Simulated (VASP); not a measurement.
# Which native defect does GaS form most easily?, part 9 of 17

Aim: formation energies of the vacancies and antisites of GaS, in the two limits of its composition. The start is a cell from a database of measured crystal structures.

VASP 6.6.1, plane waves and PAW; the level of theory is named at each step.

So far. Step 9 (Going on with the relaxation, 31 atoms, spin collinear …): Levels at the Fermi energy are partly filled: the carrier is shared among close levels or spread over a band.

### 10. The defect cell, 31 atoms, charge -1, defect Ga vacancy

This step: PBE; plane waves and PAW (Ga, S) (VASP 6.6.1).

This cell carries charge -1, set by NELECT and balanced by a uniform background.

Contents of INCAR:

```
SYSTEM = Ga15S16
PREC = Normal
ENCUT = 300
EDIFF = 1E-05
NELM = 120
ISMEAR = 0
SIGMA = 0.05
LREAL = Auto
ALGO = Fast
GGA = PE
NELECT = 142
LORBIT = 11
LWAVE = True
LCHARG = .FALSE.
NCORE = 8
IBRION = 2
NSW = 50
ISIF = 2
EDIFFG = -0.03
POTIM = 0.4
MAXMIX = 40
ISYM = 0
```

Contents of POSCAR:

```
Ga15S16
1.0
    7.2862163590      0.0000000000      0.0000000000
   -3.6431081796      6.3100484646      0.0000000000
    0.0000000000      0.0000000000     17.0378239567
Ga S
15 16
Direct
    0.3333333300      0.6666666700      0.8226865200
    0.8333333300      0.1666666700      0.8226865200
    0.8333333300      0.6666666700      0.8226865200
    0.1666666700      0.3333333300      0.3226865200
    0.1666666700      0.8333333300      0.3226865200
    0.6666666700      0.3333333300      0.3226865200
    0.6666666700      0.8333333300      0.3226865200
    0.3352747700      0.1728190600      0.6790861000
    0.3333333300      0.6666666700      0.6773134800
    0.8333333300      0.1666666700      0.6773134800
    0.8333333300      0.6666666700      0.6773134800
    0.1666666700      0.3333333300      0.1773134800
    0.1666666700      0.8333333300      0.1773134800
    0.6666666700      0.3333333300      0.1773134800
    0.6666666700      0.8333333300      0.1773134800
    0.3333333300      0.1666666700      0.3866971200
    0.3333333300      0.6666666700      0.3866971200
    0.8333333300      0.1666666700      0.3866971200
    0.8333333300      0.6666666700      0.3866971200
    0.1636155800      0.3273963800      0.8861444100
    0.1675378900      0.8346302700      0.8849676900
    0.6625816500      0.3342822200      0.8858752700
    0.6666666700      0.8333333300      0.8866971200
    0.3333333300      0.1666666700      0.1133028800
    0.3333333300      0.6666666700      0.1133028800
    0.8333333300      0.1666666700      0.1133028800
    0.8333333300      0.6666666700      0.1133028800
    0.1666666700      0.3333333300      0.6133028800
    0.1666666700      0.8333333300      0.6133028800
    0.6666666700      0.3333333300      0.6133028800
    0.6666666700      0.8333333300      0.6133028800
```

Contents of KPOINTS:

```
Automatic mesh
0
Gamma
2 2 1
0 0 0
```

The projector-augmented-wave data sets are Ga and S (PBE family, release 64).

Started as:

```
mpirun -np 8 vasp_std
```

Output:

```text
[... set-up lines as in an earlier step ...]
 entering main loop
       N       E                     dE             d eps       ncg     rms          rms(c)
DAV:   1     0.610369289234E+03    0.61037E+03   -0.40953E+04   704   0.870E+02
DAV:   2    -0.589651105205E+02   -0.66933E+03   -0.64482E+03   866   0.189E+02
DAV:   3    -0.127546931794E+03   -0.68582E+02   -0.67718E+02   816   0.657E+01
DAV:   4    -0.130133137294E+03   -0.25862E+01   -0.25686E+01   912   0.135E+01
DAV:   5    -0.130194705575E+03   -0.61568E-01   -0.61327E-01   849   0.227E+00BRMIX: very serious problems
 the old and the new charge density differ
 old charge density:   141.00000 new  142.00000
    0.247E+01
RMM:   6    -0.124681505772E+03    0.55132E+01   -0.10725E+01   696   0.619E+00    0.163E+01
RMM:   7    -0.125550576420E+03   -0.86907E+00   -0.55643E+00   703   0.467E+00    0.960E+00
RMM:   8    -0.124172377660E+03    0.13782E+01   -0.17552E+00   707   0.276E+00    0.284E+00
RMM:   9    -0.124115006948E+03    0.57371E-01   -0.96066E-01   706   0.169E+00    0.294E+00
[...]
RMM:  18    -0.123949747152E+03    0.58891E-04   -0.29370E-04   712   0.334E-02    0.417E-02
RMM:  19    -0.123949734921E+03    0.12230E-04   -0.97309E-05   629   0.189E-02    0.124E-02
RMM:  20    -0.123949730580E+03    0.43410E-05   -0.25504E-05   460   0.101E-02
   1 F= -.12394973E+03 E0= -.12393940E+03  d E =-.123950E+03
[... from here on, the cycles between the ionic steps are left out ...]
   2 F= -.12415224E+03 E0= -.12414516E+03  d E =-.202512E+00
   5 F= -.12433944E+03 E0= -.12432983E+03  d E =-.115815E+00
   9 F= -.12446312E+03 E0= -.12445921E+03  d E =-.123681E+00
  13 F= -.12453630E+03 E0= -.12453609E+03  d E =-.288824E-01
  17 F= -.12457612E+03 E0= -.12457569E+03  d E =-.716496E-02
  21 F= -.12460193E+03 E0= -.12460165E+03  d E =-.534158E-02
  25 F= -.12461858E+03 E0= -.12461830E+03  d E =-.369354E-02
  29 F= -.12464087E+03 E0= -.12464016E+03  d E =-.438252E-02
  33 F= -.12465930E+03 E0= -.12465863E+03  d E =-.107057E-01
  37 F= -.12466674E+03 E0= -.12466624E+03  d E =-.575899E-02
  41 F= -.12467239E+03 E0= -.12467203E+03  d E =-.564418E-02
  45 F= -.12467505E+03 E0= -.12467457E+03  d E =-.133102E-02
  49 F= -.12467960E+03 E0= -.12467910E+03  d E =-.287418E-02
  50 F= -.12468044E+03 E0= -.12467996E+03  d E =-.845776E-03
[...]
trial-energy change:   -0.000846  1 .order   -0.000842   -0.000932   -0.000752
 step:   2.0795(harm=  2.6903)  dis= 0.01429  next Energy=  -124.682010 (dE=-0.241E-02)
 writing wavefunctions
```

Elapsed: 7.1 min, on 8 MPI ranks of Intel Xeon Platinum 8259CL at 2.50GHz (Skylake/Cascade Lake), shared host; peak memory 1 GiB.

From OUTCAR (step 10):

```text
 ion  position               nearest neighbor table
   1  0.333  0.667  0.823-  21 2.36  23 2.37  20 2.40   9 2.48
   2  0.833  0.167  0.823-  20 2.35  23 2.37  22 2.39  10 2.48
   3  0.833  0.667  0.823-  22 2.36  21 2.36  23 2.37  11 2.48
   4  0.167  0.333  0.323-  16 2.37  18 2.37  17 2.37  12 2.48
   5  0.167  0.833  0.323-  17 2.37  19 2.37  16 2.37  13 2.48
   6  0.667  0.333  0.323-  18 2.37  16 2.37  19 2.37  14 2.48
   7  0.667  0.833  0.323-  19 2.37  17 2.37  18 2.37  15 2.48
   8  0.335  0.173  0.679-  28 2.36  30 2.37  29 2.42
   9  0.333  0.667  0.677-  29 2.37  31 2.37  28 2.37   1 2.48
  10  0.833  0.167  0.677-  30 2.37  28 2.37  31 2.37   2 2.48
  11  0.833  0.667  0.677-  31 2.37  29 2.37  30 2.37   3 2.48
  12  0.167  0.333  0.177-  24 2.37  26 2.37  25 2.37   4 2.48
  13  0.167  0.833  0.177-  25 2.37  27 2.37  24 2.37   5 2.48
  14  0.667  0.333  0.177-  26 2.37  24 2.37  27 2.37   6 2.48
  15  0.667  0.833  0.177-  27 2.37  25 2.37  26 2.37   7 2.48
[...]
30  0.667  0.333  0.613-  10 2.37  11 2.37   8 2.37
  31  0.667  0.833  0.613-  11 2.37   9 2.37  10 2.37

 k-point     1 :       0.0000    0.0000    0.0000
  band No.  band energies     occupation
    ...
     67       1.0205      2.00000
     68       1.1200      2.00000
     69       1.5927      2.00000
     70       2.2267      2.00000
     71       2.3123      1.97967
     72       2.4763      0.02031
     73       2.5463      0.00002
     74       2.5710      0.00000
     75       2.5733      0.00000
     76       2.7686      0.00000
    ...

  Total       11.7436379     11.5261246      4.6275951     -0.0135439     -0.1038981     -0.2195803
  in kB       24.0195214     23.5746366      9.4649222     -0.0277016     -0.2125051     -0.4491125
  external PRESSURE =      19.0196934 kB  Pullay stress =       0.0000000 kB

 POSITION                                       TOTAL-FORCE (eV/Angst)
 -----------------------------------------------------------------------------------
     -0.09653      4.15293     14.33101         0.007934     -0.031477      0.014982
      5.45800      1.14692     14.30371         0.015140     -0.018910     -0.024541
      3.72349      4.15499     14.31121         0.026706      0.009582      0.062242
     -0.00315      2.10627      5.43232         0.007013      0.004082     -0.024214
     -1.82076      5.25576      5.43117         0.001724     -0.000206     -0.017951
      3.64596      2.10544      5.43342         0.010521      0.007161     -0.016295
      1.82260      5.25893      5.43722        -0.002608      0.002295     -0.009499
      1.83385      1.07217     10.79880         0.016613      0.016588      0.006977
      0.07790      4.26631     11.80857         0.008596     -0.001126      0.030718
      5.47667      0.96068     11.78727         0.008145      0.007665      0.087422
      3.57329      4.27364     11.80119        -0.038175      0.032797     -0.025592
      0.00286      2.10347      2.95177        -0.006476      0.002778     -0.008362
     -1.81994      5.26028      2.95060         0.003625     -0.005600     -0.011450
      3.64300      2.10287      2.95510         0.003180      0.001866     -0.019570
[...]
-----------------------------------------------------------------------------------
    total drift:                                0.017648     -0.007929     -0.075367

  FREE ENERGIE OF THE ION-ELECTRON SYSTEM (eV)
  ---------------------------------------------------
  free  energy   TOTEN  =      -124.6804429743 eV

  energy  without entropy=     -124.6794866416  energy(sigma->0) =     -124.67996481

[... 5 parts as in an earlier step ...]

[... 8 further parts left out ...]
[key lines of the parts left out:]
E-fermi :   2.3943
```

The steps of the relaxation (22 of 50):

```
step  energy less that of the first step (eV)  largest force (eV/Å)
   1                                   0.0000                1.0899
   3                                  -0.2739                0.4438
   6                                  -0.4234                0.4458
   8                                  -0.4747                0.5934
  10                                  -0.5389                0.3336
  13                                  -0.5866                0.2625
  15                                  -0.6176                0.1933
  17                                  -0.6264                0.1747
  20                                  -0.6469                0.2704
  22                                  -0.6628                0.1644
  24                                  -0.6652                0.1678
  27                                  -0.6798                0.1028
  29                                  -0.6911                0.1059
  31                                  -0.6989                0.1500
  34                                  -0.7061                0.2053
  36                                  -0.7151                0.1244
  38                                  -0.7201                0.0980
  41                                  -0.7227                0.0743
  43                                  -0.7240                0.0720
  45                                  -0.7253                0.0664
  48                                  -0.7282                0.0619
  50                                  -0.7307                0.0881
```

The atoms that moved most (Å):

```
atom      dx      dy      dz  length
 Ga8   0.021  -0.018  -0.771   0.772
 Ga1  -0.097  -0.054   0.314   0.333
 Ga3   0.080  -0.052   0.294   0.310
 Ga2  -0.007   0.095   0.287   0.302
 Ga9   0.078   0.060   0.269   0.286
Ga11  -0.070   0.067   0.261   0.279
Ga10   0.012  -0.091   0.247   0.264
 S22  -0.150  -0.115  -0.181   0.262
```

Final coordinates:

```xyz
31
Lattice="7.2862 0.0000 0.0000 -3.6431 6.3100 0.0000 0.0000 0.0000 17.0378" Properties=species:S:1:pos:R:3 pbc="T T T"
Ga   -0.0965    4.1529   14.3310
Ga    5.4580    1.1469   14.3037
Ga    3.7235    4.1550   14.3112
Ga   -0.0032    2.1063    5.4323
Ga   -1.8208    5.2558    5.4312
Ga    3.6460    2.1054    5.4334
Ga    1.8226    5.2589    5.4372
Ga    1.8338    1.0722   10.7988
Ga    0.0779    4.2663   11.8086
Ga    5.4767    0.9607   11.7873
Ga    3.5733    4.2736   11.8012
Ga    0.0029    2.1035    2.9518
Ga   -1.8199    5.2603    2.9506
Ga    3.6430    2.1029    2.9551
Ga    1.8220    5.2574    2.9608
S     1.8228    1.0531    6.5262
S     0.0000    4.2078    6.5313
S     5.4663    1.0537    6.5315
S     3.6450    4.2077    6.5316
S     0.1077    2.0215   15.0528
S    -1.8314    5.3547   15.1265
S     3.4597    1.9939   14.9125
S     1.8168    5.2556   15.1973
S     1.8234    1.0529    1.8709
S     0.0015    4.2066    1.8717
S     5.4653    1.0506    1.8744
S     3.6439    4.2073    1.8734
S    -0.0752    2.1670   10.4905
S    -1.8135    5.1802   10.4912
S     3.7414    2.1718   10.4938
S     1.8150    5.2623   10.4960
```

The run used up its steps with a largest force of 0.09 eV/Å at its last finished step, so it is continued.

[end of part 9 of 17]

[Lines on the potential files, build, host, timing and source positions are cut from VASP's logs without a mark.]

[Logs are printed without paths, hosts, clocks, repeated set-up lines and the standing remarks that a program may print on its own settings, such as how far it seeks lower states.]

[Hosts, paths, dates, database ids (printed as entryN), source tags and the programs' standing remarks are cut or masked in the printed files.]

[In band tables of VASP the shares of atoms and orbitals are scaled to a sum of 1 inside the atoms' spheres.]

[Runs that stopped without an error message from VASP are left out.]
